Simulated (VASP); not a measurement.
# ZnNi (Pm-3m) in VASP: a series of runs

Runs on ZnNi. Level: r2SCAN. Tasks: single point.

Everything below comes from runs of VASP 6.6.1. Logs are shortened: lines on timing, memory, paths and dates and some standing lists are left out, and cuts for length are marked.

### 1 Starting point

Symmetry: Pm-3m, No. 221, cubic system. The conventional cell has a = 2.908 Å, b = 2.908 Å, c = 2.908 Å, α = 90.00°, β = 90.00°, γ = 90.00°. Zn (site symmetry m-3m) is surrounded by 8 Ni at 2.52 Å. Ni (site symmetry m-3m) has 8 Zn at 2.52 Å as nearest neighbours.

### 2 Single point, r2SCAN, collinear spin, zero start

Input file POSCAR:

```
ZnNi
1.0
    2.9083000000      0.0000000000      0.0000000000
    0.0000000000      2.9083000000      0.0000000000
    0.0000000000      0.0000000000      2.9083000000
Zn Ni
1 1
Direct
    0.5000000000      0.5000000000      0.5000000000
    0.0000000000      0.0000000000      0.0000000000
```

Input file INCAR.step1:

```
PREC = Accurate
ENCUT = 520
ISMEAR = -1
SIGMA = 0.1
LREAL = False
LASPH = True
NELM = 150
ISPIN = 2
MAGMOM = 0 0
NUPDOWN = 0.0
LMAXMIX = 4
NBANDS = 22
GGA = PE
ALGO = Normal
EDIFF = 1E-4
LWAVE = True
LCHARG = False
```

Input file INCAR.step2:

```
PREC = Accurate
ENCUT = 520
EDIFF = 1E-6
ISMEAR = -1
SIGMA = 0.1
LREAL = False
LASPH = True
NELM = 150
ALGO = Normal
ISIF = 2
LWAVE = False
LCHARG = False
ISPIN = 2
MAGMOM = 0 0
LORBIT = 11
NUPDOWN = 0.0
LMAXMIX = 4
METAGGA = R2SCAN
LMIXTAU = True
NBANDS = 22
ISTART = 1
```

Input file KPOINTS:

```
Automatic mesh
0
Gamma
  11 11 11
```

Potentials or basis: VASP PAW PBE potentials, release 64 (Zn, Ni).

Command:

```sh
cat potpaw_PBE.64/Zn/POTCAR potpaw_PBE.64/Ni/POTCAR > POTCAR
cp INCAR.step1 INCAR
mpirun -np 1 vasp_std > vasp.out
cp INCAR.step2 INCAR
mpirun -np 1 vasp_std > vasp.out
```

OUTCAR:

```text
PREC = Accurate
   ENCUT = 520
   EDIFF = 1E-6
   ISMEAR = -1
   LREAL = False
   LASPH = True
   NELM = 150
   ISIF = 2
   ISPIN = 2
   LORBIT = 11
   NUPDOWN = 0.0
   METAGGA = R2SCAN
   ISTART = 1

 ion  position               nearest neighbor table
   1  0.500  0.500  0.500-   2 2.52   2 2.52   2 2.52   2 2.52   2 2.52   2 2.52   2 2.52   2 2.52

   2  0.000  0.000  0.000-   1 2.52   1 2.52   1 2.52   1 2.52   1 2.52   1 2.52   1 2.52   1 2.52

  LATTYP: Found a simple cubic cell.
 ALAT       =     2.9083000000

  Lattice vectors:

 A1 = (   2.9083000000,   0.0000000000,   0.0000000000)
 A2 = (   0.0000000000,   2.9083000000,   0.0000000000)
 A3 = (   0.0000000000,   0.0000000000,   2.9083000000)

Analysis of symmetry for initial positions (statically):
=====================================================================
 Subroutine PRICEL returns:
 Original cell was already a primitive cell.

 Routine SETGRP: Setting up the symmetry group for a
 simple cubic supercell.

 Subroutine GETGRP returns: Found 48 space group operations
 (whereof 48 operations were pure point group operations)
 out of a pool of 48 trial point group operations.

The static configuration has the point symmetry O_h .

Analysis of symmetry for dynamics (positions and initial velocities):
=====================================================================
 Subroutine PRICEL returns:
 Original cell was already a primitive cell.

 Routine SETGRP: Setting up the symmetry group for a
 simple cubic supercell.

 Subroutine GETGRP returns: Found 48 space group operations
 (whereof 48 operations were pure point group operations)
 out of a pool of 48 trial point group operations.

The dynamic configuration has the point symmetry O_h .

Analysis of structural, dynamic, and magnetic symmetry:
=====================================================================
 Subroutine PRICEL returns:
 Original cell was already a primitive cell.

 Routine SETGRP: Setting up the symmetry group for a
 simple cubic supercell.

 Subroutine GETGRP returns: Found 48 space group operations
 (whereof 48 operations were pure point group operations)
 out of a pool of 48 trial point group operations.

The overall configuration has the point symmetry O_h .

 Subroutine INISYM returns: Found 48 space group operations
 (whereof 48 operations are pure point group operations),
 and found     1 'primitive' translations

----------------------------------------------------------------------------------------

                                     Primitive cell

  volume of cell :      24.5990

  direct lattice vectors                    reciprocal lattice vectors
     2.908300000  0.000000000  0.000000000     0.343843482  0.000000000  0.000000000
     0.000000000  2.908300000  0.000000000     0.000000000  0.343843482  0.000000000
     0.000000000  0.000000000  2.908300000     0.000000000  0.000000000  0.343843482

  length of vectors
     2.908300000  2.908300000  2.908300000     0.343843482  0.343843482  0.343843482

  position of ions in fractional coordinates (direct lattice)
     0.500000000  0.500000000  0.500000000
     0.000000000  0.000000000  0.000000000

  ion indices of the primitive-cell ions
   primitive index   ion index
                 1           1
                 2           2

----------------------------------------------------------------------------------------

 KPOINTS: Automatic mesh

Automatic generation of k-mesh.
 Grid dimensions read from file:
 generate k-points for:   11   11   11

 Generating k-lattice:

  Cartesian coordinates                     Fractional coordinates (reciprocal lattice)
     0.031258498  0.000000000  0.000000000     0.090909091  0.000000000  0.000000000
     0.000000000  0.031258498  0.000000000     0.000000000  0.090909091  0.000000000
     0.000000000  0.000000000  0.031258498     0.000000000  0.000000000  0.090909091

  Length of vectors
     0.031258498  0.031258498  0.031258498

  Shift w.r.t. Gamma in fractional coordinates (k-lattice)
     0.000000000  0.000000000  0.000000000

 Subroutine IBZKPT returns following result:
 ===========================================

 Found     56 irreducible k-points:

 Following reciprocal coordinates:
            Coordinates               Weight
  0.000000  0.000000  0.000000      1.000000
  0.090909  0.000000  0.000000      6.000000
  0.181818  0.000000  0.000000      6.000000
  0.272727  0.000000  0.000000      6.000000
  0.363636  0.000000  0.000000      6.000000
  0.454545  0.000000  0.000000      6.000000
[... 16 lines left out ...]
  0.181818  0.090909  0.090909     24.000000
  0.272727  0.090909  0.090909     24.000000
 [... further k-points ...]
   k-points           NKPTS =     56   k-points in BZ     NKDIM =     56   number of bands    NBANDS=     22
   number of dos      NEDOS =    301   number of ions     NIONS =      2
   total plane-waves  NPLWV =  13824
   dimension x,y,z NGX =    24 NGY =   24 NGZ =   24
   dimension x,y,z NGXF=    48 NGYF=   48 NGZF=   48
   ions per type =               1   1
   NGX,Y,Z   is equivalent  to a cutoff of  13.72, 13.72, 13.72 a.u.
   NGXF,Y,Z  is equivalent  to a cutoff of  27.44, 27.44, 27.44 a.u.
 SYSTEM =  unknown system
   PREC   = accura    normal or accurate (medium, high low for compatibility)
   ISTART =      1    job   : 0-new  1-cont  2-samecut
   ICHARG =      0    charge: 1-file 2-atom 10-const
   ISPIN  =      2    spin polarized calculation?
   LNONCOLLINEAR =      F non collinear calculations
   LSORBIT =      F    spin-orbit coupling
   LASPH  =      T    aspherical Exc in radial PAW
   ENCUT  =  520.0 eV  38.22 Ry    6.18 a.u.   5.41  5.41  5.41*2*pi/ulx,y,z
   NELM   =    150;   NELMIN=  2; NELMDL=  0     # of ELM steps
   EDIFF  = 0.1E-05   stopping-criterion for ELM
   LREAL  =      F    real-space projection
   EDIFFG = 0.1E-04   stopping-criterion for IOM
   NSW    =      0    number of steps for IOM
   IBRION =     -1    ionic relax: 0-MD 1-quasi-New 2-CG
   NFREE  =      0    steps in history (QN), initial steepest desc. (CG)
   ISIF   =      2    stress and relaxation
   ISYM   =      2    0-nonsym 1-usesym 2-fastsym
   POTIM  = 0.5000    time-step for ionic-motion
   TEBEG  =    0.0;   TEEND  =   0.0 temperature during run
   PSTRESS=    0.0 pullay stress
   NELECT =      22.0000    total number of electrons
   NUPDOWN=       0.0000    fix difference up-down
   EMIN   =  10.00;   EMAX   =-10.00  energy-range for DOS
   EFERMI =   0.00;   METHOD = LEGACY
   ISMEAR =    -1;   SIGMA  =   0.10  broadening in eV -4-tet -1-fermi 0-gaus
   EFERMI_NEDOS =   21; number of points for ismear=-14 and -15
   IALGO  =     38    algorithm
   IMIX   =      4    mixing-type and parameters
     AMIX     =   0.40;   BMIX     =  1.00
     AMIX_MAG =   1.60;   BMIX_MAG =  1.00
  volume/ion in A,a.u.               =      12.30        83.00
  Fermi-wavevector in a.u.,A,eV,Ry     =   1.577284  2.980634 33.848905  2.487824
  Thomas-Fermi vector in A             =   2.677989
   LORBIT       =     11    0 simple, 1 ext, 2 COOP (PROOUT), +10 PAW based schemes
   METAGGA = R2SCAN    functional components
   LHFCALC =     F    Hartree Fock is set to
   AEXX    =    0.0000 exact exchange contribution
   IVDW    =     0    specifies the selected vdW correction
   LEPSILON=     F    determine dielectric tensor
   LRPA    =     F    only Hartree local field effects (RPA)
 spin polarized calculation
  energy-cutoff  :      520.00
  volume of cell :       24.60
 maximum number of plane-waves:       691
 NGX is ok and might be reduce to    24
   NGX = 11   NGY = 11   NGZ = 11

 number of electron      21.9999998 magnetization       0.0000000

 number of electron      21.9999998 magnetization      -0.0000000

 Free energy of the ion-electron system (eV)
  ---------------------------------------------------
  ext. energy  EPLUGINS =         0.00000000
  ---------------------------------------------------
  free energy    TOTEN  =       -21.31943897 eV

  energy without entropy =      -21.28241998  energy(sigma->0) =      -21.30092948

 E-fermi :   5.7235     XC(G=0): -13.7451

 val. band max:        5.7051215968   @ k =   0.4545   0.2727   0.0000
 cond. band min:       5.7342341496   @ k =   0.4545   0.1818   0.0909
 fundamental gap:      0.0291125527
 Fermi energy:         5.7235387853

 spin component 1

 k-point     1 :       0.0000    0.0000    0.0000
  band No.  band energies     occupation
      1      -4.5892      1.00000
      2      -2.0827      1.00000
      3      -2.0827      1.00000
      4      -1.2985      1.00000
      5      -1.2985      1.00000
      6      -1.2985      1.00000
[... 14 lines left out ...]
     21      33.7707      0.00000
     22      33.7707      0.00000
[... 552 lines left out ...]
  band No.  band energies     occupation
      1      -2.9542      1.00000
      2      -1.8997      1.00000
      3      -1.7406      1.00000
      4      -1.4366      1.00000
      5      -1.3779      1.00000
      6      -1.2869      1.00000
[... 14 lines left out ...]
     21      28.5574      0.00000
     22      31.0749      0.00000

 [... further k-points ...]

 spin component 2

 k-point     1 :       0.0000    0.0000    0.0000
  band No.  band energies     occupation
      1      -4.5892      1.00000
      2      -2.0827      1.00000
      3      -2.0827      1.00000
      4      -1.2985      1.00000
      5      -1.2985      1.00000
      6      -1.2985      1.00000
[... 14 lines left out ...]
     21      33.7707      0.00000
     22      33.7707      0.00000
[... 552 lines left out ...]
  band No.  band energies     occupation
      1      -2.9542      1.00000
      2      -1.8997      1.00000
      3      -1.7406      1.00000
      4      -1.4366      1.00000
      5      -1.3779      1.00000
      6      -1.2869      1.00000
[... 14 lines left out ...]
     21      28.5574      0.00000
     22      31.0749      0.00000

 [... further k-points ...]

------------------------ aborting loop because EDIFF is reached ----------------------------------------

  FORCE on cell =-STRESS in cart. coord.  units (eV):
  Direction    XX          YY          ZZ          XY          YZ          ZX
  --------------------------------------------------------------------------------------
  -------------------------------------------------------------------------------------
  Total       -1.2992168     -1.2992168     -1.2992168      0.0000000      0.0000000     -0.0000000
  in kB      -84.6203085    -84.6203085    -84.6203085      0.0000000      0.0000000     -0.0000000
  external PRESSURE =     -84.6203085 kB  Pullay stress =       0.0000000 kB

 VOLUME and BASIS-vectors are now :
 -----------------------------------------------------------------------------
  energy-cutoff  :      520.00
  volume of cell :       24.60
      direct lattice vectors                 reciprocal lattice vectors
     2.908300000  0.000000000  0.000000000     0.343843482  0.000000000  0.000000000
     0.000000000  2.908300000  0.000000000     0.000000000  0.343843482  0.000000000
     0.000000000  0.000000000  2.908300000     0.000000000  0.000000000  0.343843482

 POSITION                                       TOTAL-FORCE (eV/Angst)
 -----------------------------------------------------------------------------------
      1.45415      1.45415      1.45415         0.000000      0.000000      0.000000
      0.00000      0.00000      0.00000         0.000000      0.000000      0.000000
 -----------------------------------------------------------------------------------
    total drift:                                0.000000      0.000000     -0.000000

  FREE ENERGIE OF THE ION-ELECTRON SYSTEM (eV)
  ---------------------------------------------------
  free  energy   TOTEN  =       -21.3194389709 eV

  energy  without entropy=      -21.2824199820  energy(sigma->0) =      -21.30092948

 total charge

# of ion       s       p       d       tot
------------------------------------------
    1        0.591   0.540   9.758  10.889
    2        0.422   0.421   8.441   9.283
--------------------------------------------------
tot          1.012   0.961  18.198  20.172

 magnetization (x)

# of ion       s       p       d       tot
------------------------------------------
    1       -0.000  -0.000  -0.000  -0.000
    2        0.000   0.000  -0.000   0.000
--------------------------------------------------
tot          0.000  -0.000  -0.000  -0.000
```

Wall time 2.1 min (1 thread of Intel Xeon Platinum 8259CL at 2.50GHz (Skylake/Cascade Lake), shared host); peak memory 0.18 GiB.

What came out:

* Free energy: -21.3194 eV
* Pressure: -8.5 GPa
* Net moment: 0.00 μB per cell
* Valence electrons inside the program's atomic spheres: Zn 10.89; Ni 9.28

Caveat: the PAW data sets were made with another functional, which shifts forces and pressure a little; the total moment is fixed, so each spin has its own Fermi level.

[end of part 1 of 3]
